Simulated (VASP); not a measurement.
## Er: magnetic orders

Wanted: the lowest of several collinear orders of Er. The start is a cell from a database of measured crystal structures.

Main program and level: VASP 6.6.1; LDA, spin-polarised, from parallel moments; plane waves and PAW (Er), in the first sound run; inputs show where later runs differ.

### Step 1. Starting point

It takes space group P6_3/mmc (No. 194, hexagonal). The conventional cell has a = 3.559 Å, b = 3.559 Å, c = 5.587 Å, α = 90.00°, β = 90.00°, γ = 120.00°. Nearest to Er lie 12 Er at 3.47 to 3.56 Å.

Coordinates:

```xyz
4
Lattice="3.5588 0.0000 0.0000 -1.7794 3.0820 0.0000 0.0000 0.0000 11.1748" Properties=species:S:1:pos:R:3 pbc="T T T"
Er    1.7794    1.0273    4.1905
Er    1.7794    1.0273    9.7779
Er    0.0000    2.0547    1.3968
Er    0.0000    2.0547    6.9842
```

### Step 2. Magnetic order, start order fm, signs ++++

Each run starts from other signs of the moments at the same geometry and cutoff; gentle mixing helps it keep them. Any wave vector in a name is a fraction of the reciprocal vectors of the first cell as typed.

INCAR reads:

```
SYSTEM = Er
PREC = Accurate
ENCUT = 420
EDIFF = 1E-06
NELM = 150
ISMEAR = 0
SIGMA = 0.1
LREAL = .FALSE.
ALGO = Normal
GGA = CA
NBANDS = 62
ISPIN = 2
MAGMOM = 3 3 3 3
LASPH = .TRUE.
LMAXMIX = 6
AMIX = 0.2
BMIX = 1E-04
AMIX_MAG = 0.8
BMIX_MAG = 1E-04
LORBIT = 11
LWAVE = .FALSE.
LCHARG = .TRUE.
```

POSCAR reads:

```
Er
1.0
    3.5588000000      0.0000000000      0.0000000000
   -1.7794000000      3.0820112070      0.0000000000
    0.0000000000      0.0000000000     11.1748000000
Er
4
Direct
    0.6666666667      0.3333333333      0.3750000000
    0.6666666667      0.3333333333      0.8750000000
    0.3333333333      0.6666666667      0.1250000000
    0.3333333333      0.6666666667      0.6250000000
```

KPOINTS reads:

```
Automatic mesh
0
Gamma
6 6 2
0 0 0
```

Potentials, in the order of the species: Er (PBE family, release 64).

Run with:

```console
$ mpirun -np 1 vasp_std
```

Log:

```text
[banner, memory and clock lines left out]
running    1 mpi-ranks, on    1 nodes
 distrk:  each k-point on    1 cores,    1 groups
 distr:  one band on    1 cores,    1 groups

 POSCAR found type information on POSCAR Er
 POSCAR found :  1 types and       4 ions
|                                                                             |
|               ----> ADVICE to this user running VASP <----                  |
|                                                                             |
|     You enforced a specific xc type in the INCAR file but a different       |
|     [... a line on the potential file left out ...]
|     I HOPE YOU KNOW WHAT YOU ARE DOING!                                     |
|                                                                             |

 LDA part: xc-table for (Slater(with rela. corr.)+CA(PZ))
 , standard interpolation
 POSCAR, INCAR and KPOINTS ok, starting setup
 FFT: planning ... GRIDC
 FFT: planning ... GRID_SOFT
 FFT: planning ... GRID
 WAVECAR not read
 entering main loop
       N       E                     dE             d eps       ncg     rms          rms(c)
DAV:   1     0.121033311175E+04    0.12103E+04   -0.16294E+04  4522   0.678E+03
DAV:   2     0.360279339863E+03   -0.85005E+03   -0.73324E+03  6032   0.143E+03
DAV:   3     0.532668566623E+02   -0.30701E+03   -0.28942E+03  6010   0.393E+02
DAV:   4    -0.384829708702E+01   -0.57115E+02   -0.54122E+02  6128   0.153E+02
DAV:   5    -0.154472664164E+02   -0.11599E+02   -0.11403E+02  6696   0.750E+01    0.322E+02
DAV:   6    -0.238360205365E+02   -0.83888E+01   -0.29692E+01  5916   0.941E+01    0.294E+02
DAV:   7    -0.610439932028E+02   -0.37208E+02   -0.25207E+02  4676   0.142E+02    0.172E+02
DAV:   8    -0.533884014284E+02    0.76556E+01   -0.18332E+02  3744   0.421E+02    0.269E+02
DAV:   9    -0.325819771129E+02    0.20806E+02   -0.34281E+01  6004   0.532E+01    0.969E+01
DAV:  10    -0.223133047389E+02    0.10269E+02   -0.10452E+02  4536   0.686E+01    0.103E+02
DAV:  11    -0.243260799467E+02   -0.20128E+01   -0.19803E+01  6864   0.231E+01    0.198E+02
DAV:  12    -0.223456264516E+02    0.19805E+01   -0.11073E+00  5320   0.205E+01    0.164E+02
DAV:  13    -0.226218260790E+02   -0.27620E+00   -0.69581E-01  6936   0.668E+00    0.149E+02
DAV:  14    -0.212657908536E+02    0.13560E+01   -0.90613E-01  3956   0.234E+01    0.171E+02
DAV:  15    -0.212873335156E+02   -0.21543E-01   -0.14549E-01  6392   0.360E+00    0.166E+02
DAV:  16    -0.212694342269E+02    0.17899E-01   -0.26385E-01  5728   0.101E+01    0.175E+02
DAV:  17    -0.212681097048E+02    0.13245E-02   -0.52532E-01  5436   0.116E+01    0.186E+02
DAV:  18    -0.212837719297E+02   -0.15662E-01   -0.14505E-01  5872   0.638E+00    0.169E+02
DAV:  19    -0.212547581517E+02    0.29014E-01   -0.13964E-02  6392   0.256E+00    0.174E+02
DAV:  20    -0.212092258959E+02    0.45532E-01   -0.11827E-01  5208   0.833E+00    0.174E+02
DAV:  21    -0.212140116403E+02   -0.47857E-02   -0.19773E-02  6110   0.207E+00    0.168E+02
DAV:  22    -0.212450471664E+02   -0.31036E-01   -0.14775E-01  5764   0.939E+00    0.192E+02
DAV:  23    -0.212428819658E+02    0.21652E-02   -0.45608E-02  5368   0.332E+00    0.157E+02
DAV:  24    -0.212617792979E+02   -0.18897E-01   -0.72800E-02  6288   0.457E+00    0.132E+02
DAV:  25    -0.212747698904E+02   -0.12991E-01   -0.55104E-02  5922   0.630E+00    0.111E+02
DAV:  26    -0.212921030028E+02   -0.17333E-01   -0.32202E-01  5440   0.129E+01    0.729E+01
DAV:  27    -0.213149492337E+02   -0.22846E-01   -0.18053E-02  6430   0.443E+00    0.554E+01
DAV:  28    -0.212161755777E+02    0.98774E-01   -0.35444E-01  5460   0.926E+00    0.368E+01
DAV:  29    -0.211949147019E+02    0.21261E-01   -0.65964E-02  6472   0.424E+00    0.401E+01
DAV:  30    -0.212897138415E+02   -0.94799E-01   -0.13728E-01  6084   0.772E+00    0.997E+01
[...]
DAV:  66    -0.211977998054E+02   -0.15475E-03   -0.15334E-04  5950   0.291E-01    0.329E-01
DAV:  67    -0.211979474427E+02   -0.14764E-03   -0.29878E-04  5198   0.533E-01    0.244E-01
DAV:  68    -0.211980828332E+02   -0.13539E-03   -0.95864E-05  5592   0.214E-01    0.251E-01
DAV:  69    -0.211980640538E+02    0.18779E-04   -0.53353E-05  5282   0.147E-01    0.223E-01
DAV:  70    -0.211980565047E+02    0.75490E-05   -0.23151E-05  5280   0.537E-02    0.206E-01
DAV:  71    -0.211980394393E+02    0.17065E-04   -0.57352E-06  2802   0.635E-02    0.189E-01
DAV:  72    -0.211980195429E+02    0.19896E-04   -0.11224E-05  2890   0.979E-02    0.148E-01
DAV:  73    -0.211980003692E+02    0.19174E-04   -0.26296E-05  3544   0.149E-01    0.109E-01
DAV:  74    -0.211980049722E+02   -0.46031E-05   -0.10072E-05  4218   0.597E-02    0.101E-01
DAV:  75    -0.211980062876E+02   -0.13154E-05   -0.58676E-06  3952   0.248E-02    0.932E-02
DAV:  76    -0.211980087989E+02   -0.25113E-05   -0.22498E-06  2338   0.298E-02    0.917E-02
DAV:  77    -0.211980097608E+02   -0.96184E-06   -0.13703E-06  2242   0.154E-02
   1 F= -.21198010E+02 E0= -.20980828E+02  d E =-.434363E+00  mag=     9.0831
```

Wall time 7.1 min (1 MPI rank of Intel Xeon 6975P-C (Granite Rapids), shared host); peak memory 0.25 GiB.

Lines that name or quote the potential files are left out of all logs, and their timing lines are given in words.

Parts of OUTCAR (step 2):

```text
ion  position               nearest neighbor table
   1  0.667  0.333  0.375-   3 3.47   4 3.47   3 3.47   4 3.47   3 3.47   4 3.47
   2  0.667  0.333  0.875-   3 3.47   4 3.47   3 3.47   4 3.47   3 3.47   4 3.47
   3  0.333  0.667  0.125-   1 3.47   2 3.47   1 3.47   2 3.47   1 3.47   2 3.47
   4  0.333  0.667  0.625-   1 3.47   2 3.47   1 3.47   2 3.47   1 3.47   2 3.47

  LATTYP: Found a hexagonal cell.
 ALAT       =     3.5588000000
 C/A-ratio  =     3.1400472069

 Subroutine GETGRP returns: Found 24 space group operations
 (whereof 12 operations were pure point group operations)

The static configuration has the point symmetry D_3d.
 The point group associated with its full space group is D_6h.

 Found     14 irreducible k-points:

   k-points           NKPTS =     14   k-points in BZ     NKDIM =     14   number of bands    NBANDS=     62

   dimension x,y,z NGX =    24 NGY =   24 NGZ =   80
   dimension x,y,z NGXF=    48 NGYF=   48 NGZF=  160

   ENCUT  =  420.0 eV  30.87 Ry    5.56 a.u.   5.95  5.95 18.67*2*pi/ulx,y,z

   NELECT =      88.0000    total number of electrons

 k-points in reciprocal lattice and weights: Automatic mesh
   0.00000000  0.00000000  0.00000000       0.014
   0.16666667  0.00000000  0.00000000       0.083
   0.33333333  0.00000000  0.00000000       0.083
   0.50000000  0.00000000  0.00000000       0.042
   0.16666667  0.16666667  0.00000000       0.083
   0.33333333  0.16666667  0.00000000       0.167
   0.33333333  0.33333333  0.00000000       0.028
   0.00000000  0.00000000  0.50000000       0.014
   0.16666667  0.00000000  0.50000000       0.083
[...]
0.33333333  0.16666667  0.50000000       0.167
   0.33333333  0.33333333  0.50000000       0.028

 average (electrostatic) potential at core
       1 -37.7310       2 -37.7310       3 -37.7310       4 -37.7310

 E-fermi :   2.1240

 spin component 1
 k-point     1 :       0.0000    0.0000    0.0000
  band No.  band energies     occupation
    ...
     44       0.4601      1.00000
     45       0.4623      1.00000
     46       0.4623      1.00000
     47       0.4625      1.00000
     48       0.5218      1.00000
     49       3.5950      0.00000
     50       3.7325      0.00000
     51       3.7325      0.00000
     52       4.5438      0.00000
     53       4.5438      0.00000
    ...

 k-point     2 :       0.1667    0.0000    0.0000
  band No.  band energies     occupation
    ...
     44       0.4725      1.00000
     45       0.4815      1.00000
     46       0.4815      1.00000
     47       0.5386      1.00000
     48       0.9421      1.00000
     49       3.0232      0.00000
     50       3.3252      0.00000
     51       3.3252      0.00000
     52       3.5999      0.00000
     53       4.2576      0.00000
    ...

 k-point     3 :       0.3333    0.0000    0.0000
  band No.  band energies     occupation
    ...
     45       0.5183      1.00000
     46       0.5183      1.00000
     47       0.5635      1.00000
     48       1.6028      1.00000
     49       2.0715      0.77084
     50       2.7659      0.00000
     51       2.8148      0.00000
     52       2.8148      0.00000
     53       3.9771      0.00000
     54       3.9771      0.00000
    ...

 k-point     4 :       0.5000    0.0000    0.0000
  band No.  band energies     occupation
    ...
     45       0.5694      1.00000
     46       0.6268      1.00000
     47       0.6268      1.00000
     48       1.1736      1.00000
     49       1.6602      1.00000
     50       2.4775      0.00000
     51       2.7088      0.00000
     52       2.7088      0.00000
     53       4.1481      0.00000
     54       4.1481      0.00000
    ...

 k-point     5 :       0.1667    0.1667    0.0000
  band No.  band energies     occupation
    ...
     44       0.5001      1.00000
     45       0.5106      1.00000
     46       0.5106      1.00000
     47       0.5581      1.00000
     48       1.8390      0.99997
     49       2.3527      0.00061
     50       2.7138      0.00000
     51       2.9358      0.00000
     52       2.9358      0.00000
     53       3.8468      0.00000
    ...

 k-point     6 :       0.3333    0.1667    0.0000
  band No.  band energies     occupation
    ...
     45       0.5724      1.00000
     46       0.9762      1.00000
     47       0.9762      1.00000
     48       1.7830      1.00000
     49       1.8179      0.99999
     50       2.3560      0.00052
     51       2.8412      0.00000
     52       2.8412      0.00000
     53       3.4661      0.00000
     54       3.4661      0.00000
    ...

  Total       -2.6811864     -2.6811864     -1.5503178      0.0000000     -0.0000000      0.0000000
  in kB      -35.0477418    -35.0477418    -20.2653333      0.0000000     -0.0000000      0.0000000
  external PRESSURE =     -30.1202723 kB  Pullay stress =       0.0000000 kB

  energy-cutoff  :      420.00
  volume of cell :      122.57
      direct lattice vectors                 reciprocal lattice vectors
     3.558800000  0.000000000  0.000000000     0.280993593  0.162231727  0.000000000
    -1.779400000  3.082011207  0.000000000     0.000000000  0.324463454  0.000000000
     0.000000000  0.000000000 11.174800000     0.000000000  0.000000000  0.089487060

 POSITION                                       TOTAL-FORCE (eV/Angst)
 -----------------------------------------------------------------------------------
      1.77940      1.02734      4.19055         0.000000      0.000000      0.000000
      1.77940      1.02734      9.77795        -0.000000      0.000000     -0.000000
     -0.00000      2.05467      1.39685        -0.000000     -0.000000     -0.000000
     -0.00000      2.05467      6.98425         0.000000     -0.000000      0.000000
 -----------------------------------------------------------------------------------
    total drift:                               -0.000000      0.000000     -0.000000

  FREE ENERGIE OF THE ION-ELECTRON SYSTEM (eV)
  ---------------------------------------------------
  free  energy   TOTEN  =       -21.1980097608 eV

  energy  without entropy=      -20.7636463356  energy(sigma->0) =      -20.98082805

 total charge
# of ion       s       p       d       f       tot
--------------------------------------------------
    1        2.141   5.726   0.377  11.422  19.667
    2        2.141   5.726   0.377  11.422  19.667
    3        2.141   5.726   0.377  11.422  19.667
    4        2.141   5.726   0.377  11.422  19.667
--------------------------------------------------
tot          8.566  22.905   1.508  45.687  78.667

 magnetization (x)
# of ion       s       p       d       f       tot
--------------------------------------------------
    1        0.002  -0.021  -0.002   2.331   2.310
    2        0.002  -0.021  -0.002   2.331   2.310
    3        0.002  -0.021  -0.002   2.331   2.310
    4        0.002  -0.021  -0.002   2.331   2.310
--------------------------------------------------
tot          0.010  -0.086  -0.009   9.325   9.240

[... 6 further parts left out ...]
```

The magnetic state follows from one typed start and may not be the lowest. The k-mesh is coarse for a metal. The PAW data sets were made with PBE, a small mismatch for LDA.

Numbers from this step:

- electronic steps: 77
- electrons: 88
- free energy (TOTEN): -21.20 eV
- energy at zero smearing: -20.98 eV
- Fermi energy: 2.124 eV
- moment of the cell, from the last line of the log: 9.083 μB
- metallic: yes

Spin moment in the PAW sphere by atom:

```tsv
atom	spin moment in the PAW sphere (μB)
Er1	2.31
Er2	2.31
Er3	2.31
Er4	2.31
```

Spin density in the ac plane at fractional y = 0.333, with atoms of Er within 0.2 Å of it.

Ten even steps from '_' (0.0 e/Å³) to '@' (3.8 e/Å³), each cell a mean:
```
____________________________
________________..::::______
______________::**@@%%==..__
______________..==****::____
____________________________
____________________________
____________________________
____________________________
____________________________
____________________________
____________________________
____________________________
____________________________
________________..::::______
______________::**@@%%==..__
______________..==****::____
____________________________
____________________________
____________________________
____________________________
____________________________
____________________________
____________________________
____________________________
```
Columns run along a (3.6 Å), rows up along c (11.2 Å). Atoms in or near the plane, at fractional coordinates: Er at (0.67, 0.38), Er at (0.67, 0.88).

Valence density in the ac plane at fractional y = 0.333, with atoms of Er within 0.2 Å of it. It is the smooth field of the valence electrons, not physical close to the nuclei.

Values in e/Å³, 24 rows by 14 columns, each cell a mean:
```
 0  0  0  0  0  0  0  0  1  1  1  0  0  0
 0  0  0  0  0  0  1  2  5  7  6  3  1  0
 0  0  0  0  0  0  2  7 15 20 18 10  4  1
 0  0  0  0  0  0  1  5 11 15 14  8  3  1
 0  0  0  0  0  0  0  1  2  3  3  1  1  0
 0  0  0  0  0  0  0  0  0  0  0  0  0  0
 0  0  0  0  0  0  0  0  0  0  0  0  0  0
 0  0  0  0  0  0  0  0  0  0  0  0  0  0
 0  0  0  0  0  0  0  0  0  0  0  0  0  0
 0  0  0  0  0  0  0  0  0  0  0  0  0  0
 0  0  0  0  0  0  0  0  0  0  0  0  0  0
 0  0  0  0  0  0  0  0  0  0  0  0  0  0
 0  0  0  0  0  0  0  0  1  1  1  0  0  0
 0  0  0  0  0  0  1  2  5  7  6  3  1  0
 0  0  0  0  0  0  2  7 15 20 18 10  4  1
 0  0  0  0  0  0  1  5 11 15 14  8  3  1
 0  0  0  0  0  0  0  1  2  3  3  1  1  0
 0  0  0  0  0  0  0  0  0  0  0  0  0  0
 0  0  0  0  0  0  0  0  0  0  0  0  0  0
 0  0  0  0  0  0  0  0  0  0  0  0  0  0
 0  0  0  0  0  0  0  0  0  0  0  0  0  0
 0  0  0  0  0  0  0  0  0  0  0  0  0  0
 0  0  0  0  0  0  0  0  0  0  0  0  0  0
 0  0  0  0  0  0  0  0  0  0  0  0  0  0
```
Columns run along a (3.6 Å), rows up along c (11.2 Å). Atoms in or near the plane, at fractional coordinates: Er at (0.67, 0.38), Er at (0.67, 0.88).

The largest moment at the end is 2.31 μB, and the moments of the cell sum to 9.08 μB.

(Continued in part 2 of 2.)

[Lines on the potential files, build, host, timing and source positions are cut from VASP's logs without a mark.]

[Logs are printed without paths, hosts, clocks, repeated set-up lines and the standing remarks that a program may print on its own settings, such as how far it seeks lower states.]

[Hosts, paths, dates, database ids (printed as entryN), source tags and the programs' standing remarks are cut or masked in the printed files.]

[Runs that stopped without an error message from VASP are left out.]

[In band tables of VASP the shares of atoms and orbitals are scaled to a sum of 1 inside the atoms' spheres.]
